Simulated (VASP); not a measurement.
# CaPb (P4/mmm) in VASP: single point with PBE+D3(BJ)

Aim: the single point of CaPb with PBE+D3(BJ).

Program: VASP 6.6.1. These are calculated values, not measurements. Logs are shortened: lines on timing, memory, paths and dates and some standing lists are left out, and cuts for length are marked.

### 1 Starting point

It takes space group P4/mmm (No. 123, tetragonal). Conventional cell: a = 3.544 Å, b = 3.544 Å, c = 4.556 Å, α = 90.00°, β = 90.00°, γ = 90.00°. Ca (site symmetry 4/mmm) is surrounded by 8 Pb at 3.39 Å and 4 Ca at 3.54 Å. Pb (site symmetry 4/mmm) is surrounded by 8 Ca at 3.39 Å and 4 Pb at 3.54 Å.

The cell comes from a database or a generator and needn't be the stable form of this composition.

### 2 Single point, PBE+D3(BJ)

The input, INCAR:

```
SYSTEM = CaPb
ALGO = Fast ; EDIFF = 1E-6
ENCUT = 520 ; GGA = PE
ISIF = 2 ; ISMEAR = 0
IVDW = 12 ; LASPH = .True.
LCHARG = .False. ; LREAL = .False.
LWAVE = .False. ; NBANDS = 19
NELM = 100 ; PREC = Accurate
SIGMA = 0.1
```

The input, KPOINTS:

```
k-points
0
Gamma
  16 16 12
  0 0 0
```

The input, POSCAR:

```
CaPb
1.0
    3.5436667914      0.0000000000      0.0000000000
    0.0000000000      3.5436667914      0.0000000000
    0.0000000000      0.0000000000      4.5560556212
Ca Pb
1 1
Direct
    0.0000000000      0.0000000000      0.0000000000
    0.5000000000      0.5000000000      0.5000000000
```

Potentials or basis: VASP PAW PBE potentials, release 64 (Ca_sv, Pb_d).

Run with:

```bash
$ cat potpaw_PBE.64/Ca_sv/POTCAR potpaw_PBE.64/Pb_d/POTCAR > POTCAR
$ mpirun -np 1 vasp_std > vasp.out
```

OUTCAR:

```text
SYSTEM = CaPb
   EDIFF = 1E-6
   ENCUT = 520
   GGA = PE
   ISIF = 2
   ISMEAR = 0
   IVDW = 12
   LASPH = .True.
   LREAL = .False.
   NELM = 100
   PREC = Accurate
 IVDW          = 12

 ion  position               nearest neighbor table
   1  0.000  0.000  0.000-   2 3.39   2 3.39   2 3.39   2 3.39   2 3.39   2 3.39   2 3.39   2 3.39

   2  0.500  0.500  0.500-   1 3.39   1 3.39   1 3.39   1 3.39   1 3.39   1 3.39   1 3.39   1 3.39

  LATTYP: Found a simple tetragonal cell.
 ALAT       =     3.5436667914
 C/A-ratio  =     1.2856896230

  Lattice vectors:

 A1 = (   3.5436667914,   0.0000000000,   0.0000000000)
 A2 = (   0.0000000000,   3.5436667914,   0.0000000000)
 A3 = (   0.0000000000,   0.0000000000,   4.5560556212)

Analysis of symmetry for initial positions (statically):
=====================================================================
 Subroutine PRICEL returns:
 Original cell was already a primitive cell.

 Routine SETGRP: Setting up the symmetry group for a
 simple tetragonal supercell.

 Subroutine GETGRP returns: Found 16 space group operations
 (whereof 16 operations were pure point group operations)
 out of a pool of 16 trial point group operations.

The static configuration has the point symmetry D_4h.

Analysis of symmetry for dynamics (positions and initial velocities):
=====================================================================
 Subroutine PRICEL returns:
 Original cell was already a primitive cell.

 Routine SETGRP: Setting up the symmetry group for a
 simple tetragonal supercell.

 Subroutine GETGRP returns: Found 16 space group operations
 (whereof 16 operations were pure point group operations)
 out of a pool of 16 trial point group operations.

The dynamic configuration has the point symmetry D_4h.

 Subroutine INISYM returns: Found 16 space group operations
 (whereof 16 operations are pure point group operations),
 and found     1 'primitive' translations

----------------------------------------------------------------------------------------

                                     Primitive cell

  volume of cell :      57.2130

  direct lattice vectors                    reciprocal lattice vectors
     3.543666791  0.000000000  0.000000000     0.282193575  0.000000000  0.000000000
     0.000000000  3.543666791  0.000000000     0.000000000  0.282193575  0.000000000
     0.000000000  0.000000000  4.556055621     0.000000000  0.000000000  0.219488102

  length of vectors
     3.543666791  3.543666791  4.556055621     0.282193575  0.282193575  0.219488102

[... 80 lines left out ...]
   EDIFF  = 0.1E-05   stopping-criterion for ELM
   LREAL  =      F    real-space projection
   EDIFFG = 0.1E-04   stopping-criterion for IOM
   NSW    =      0    number of steps for IOM
   IBRION =     -1    ionic relax: 0-MD 1-quasi-New 2-CG
   NFREE  =      0    steps in history (QN), initial steepest desc. (CG)
   ISIF   =      2    stress and relaxation
   ISYM   =      2    0-nonsym 1-usesym 2-fastsym
   POTIM  = 0.5000    time-step for ionic-motion
   TEBEG  =    0.0;   TEEND  =   0.0 temperature during run
   PSTRESS=    0.0 pullay stress
   NELECT =      24.0000    total number of electrons
   NUPDOWN=      -1.0000    fix difference up-down
   EMIN   =  10.00;   EMAX   =-10.00  energy-range for DOS
   EFERMI =   0.00;   METHOD = LEGACY
   ISMEAR =     0;   SIGMA  =   0.10  broadening in eV -4-tet -1-fermi 0-gaus
   EFERMI_NEDOS =   21; number of points for ismear=-14 and -15
   IALGO  =     68    algorithm
   IMIX   =      4    mixing-type and parameters
     AMIX     =   0.40;   BMIX     =  1.00
     AMIX_MAG =   1.60;   BMIX_MAG =  1.00
  volume/ion in A,a.u.               =      28.61       193.05
  Fermi-wavevector in a.u.,A,eV,Ry     =   1.225501  2.315861 20.433945  1.501853
  Thomas-Fermi vector in A             =   2.360537
   LORBIT       =      0    0 simple, 1 ext, 2 COOP (PROOUT), +10 PAW based schemes
   GGA     = PE    functional components
   LHFCALC =     F    Hartree Fock is set to
   AEXX    =    0.0000 exact exchange contribution
   IVDW    =    12    specifies the selected vdW correction
   LEPSILON=     F    determine dielectric tensor
   LRPA    =     F    only Hartree local field effects (RPA)
 non-spin polarized calculation
 RMM-DIIS sequential band-by-band and
 Gauss-broadening in eV      SIGMA  =   0.10
  energy-cutoff  :      520.00
  volume of cell :       57.21
 maximum number of plane-waves:      1565
 NGX is ok and might be reduce to    28
   NGX = 13   NGY = 13   NGZ = 17

 number of electron      24.0000001 magnetization

 Free energy of the ion-electron system (eV)
  ---------------------------------------------------
  ext. energy  EPLUGINS =         0.00000000
  ---------------------------------------------------
  free energy    TOTEN  =        -6.51827175 eV

  energy without entropy =       -6.51542438  energy(sigma->0) =       -6.51684806

 E-fermi :   5.7309     XC(G=0):  -9.7178

 val. band max:        5.7206022673   @ k =   0.1875   0.0625   0.2500
 cond. band min:       5.7318472648   @ k =   0.1875   0.1875   0.0833
 fundamental gap:      0.0112449975
 Fermi energy:         5.7309009589

 k-point     1 :       0.0000    0.0000    0.0000
  band No.  band energies     occupation
      1     -35.7475      2.00000
      2     -16.7532      2.00000
      3     -16.6991      2.00000
      4     -16.6991      2.00000
      5     -11.0358      2.00000
      6     -10.8628      2.00000
[... 505 lines left out ...]
      6     -10.8821      2.00000
[... 11 lines left out ...]
     18      11.7447      0.00000
     19      11.9698      0.00000

 [... further k-points ...]

------------------------ aborting loop because EDIFF is reached ----------------------------------------

 Edisp (eV)   -0.76233

 E8    (eV) :    -0.3842

  FORCE on cell =-STRESS in cart. coord.  units (eV):
  Direction    XX          YY          ZZ          XY          YZ          ZX
  --------------------------------------------------------------------------------------
  -------------------------------------------------------------------------------------
  Total       0.00600     0.00600     0.01729     0.00000    -0.00000     0.00000
  in kB       0.16796     0.16796     0.48416     0.00000    -0.00000     0.00000
  external pressure =        0.27 kB  Pullay stress =        0.00 kB

 VOLUME and BASIS-vectors are now :
 -----------------------------------------------------------------------------
  energy-cutoff  :      520.00
  volume of cell :       57.21
      direct lattice vectors                 reciprocal lattice vectors
     3.543666791  0.000000000  0.000000000     0.282193575  0.000000000  0.000000000
     0.000000000  3.543666791  0.000000000     0.000000000  0.282193575  0.000000000
     0.000000000  0.000000000  4.556055621     0.000000000  0.000000000  0.219488102

 POSITION                                       TOTAL-FORCE (eV/Angst)
 -----------------------------------------------------------------------------------
      0.00000      0.00000      0.00000         0.000000      0.000000      0.000000
      1.77183      1.77183      2.27803         0.000000      0.000000      0.000000
 -----------------------------------------------------------------------------------
    total drift:                                0.000000      0.000000      0.000000

  FREE ENERGIE OF THE ION-ELECTRON SYSTEM (eV)
  ---------------------------------------------------
  free  energy   TOTEN  =        -7.2805998142 eV

  energy  without entropy=       -7.2777524436  energy(sigma->0) =       -7.27917613
```

stdout:

```text
POSCAR found type information on POSCAR CaPb
 POSCAR found :  2 types and       2 ions
 scaLAPACK will be used
 LDA part: xc-table for (Slater+PW92), standard interpolation
 POSCAR, INCAR and KPOINTS ok, starting setup
 FFT: planning ... GRIDC
 FFT: planning ... GRID_SOFT
 FFT: planning ... GRID
 WAVECAR not read
 entering main loop
WARNING in EDDRMM: call to ZHEGV failed, returncode =   6  3     13
WARNING in EDDRMM: call to ZHEGV failed, returncode =   8  4     19
WARNING in EDDRMM: call to ZHEGV failed, returncode =   6  3     13
WARNING in EDDRMM: call to ZHEGV failed, returncode =   6  3     15
WARNING in EDDRMM: call to ZHEGV failed, returncode =   8  4     13
WARNING in EDDRMM: call to ZHEGV failed, returncode =   6  3     14
WARNING in EDDRMM: call to ZHEGV failed, returncode =   6  3     13
WARNING in EDDRMM: call to ZHEGV failed, returncode =   6  3     13
WARNING in EDDRMM: call to ZHEGV failed, returncode =   6  3     14
WARNING in EDDRMM: call to ZHEGV failed, returncode =   8  4     16
WARNING in EDDRMM: call to ZHEGV failed, returncode =   6  3     15
```

Run time: 6.7 min. Hardware: 1 thread of Intel Xeon Platinum 8488C (Sapphire Rapids), shared host; peak memory 0.46 GiB.

Results:

```yaml
Free_energy: -7.2806 eV
Pressure: 0.0 GPa
Band_gap_on_the_k_mesh: none (metal or under the smearing width)
Dispersion_energy_per_atom: -0.381 eV
```

Caveat: pairwise dispersion overbinds metals, which lowers pressure and volume. The run has no spin-orbit coupling, so splittings on Pb are missing.
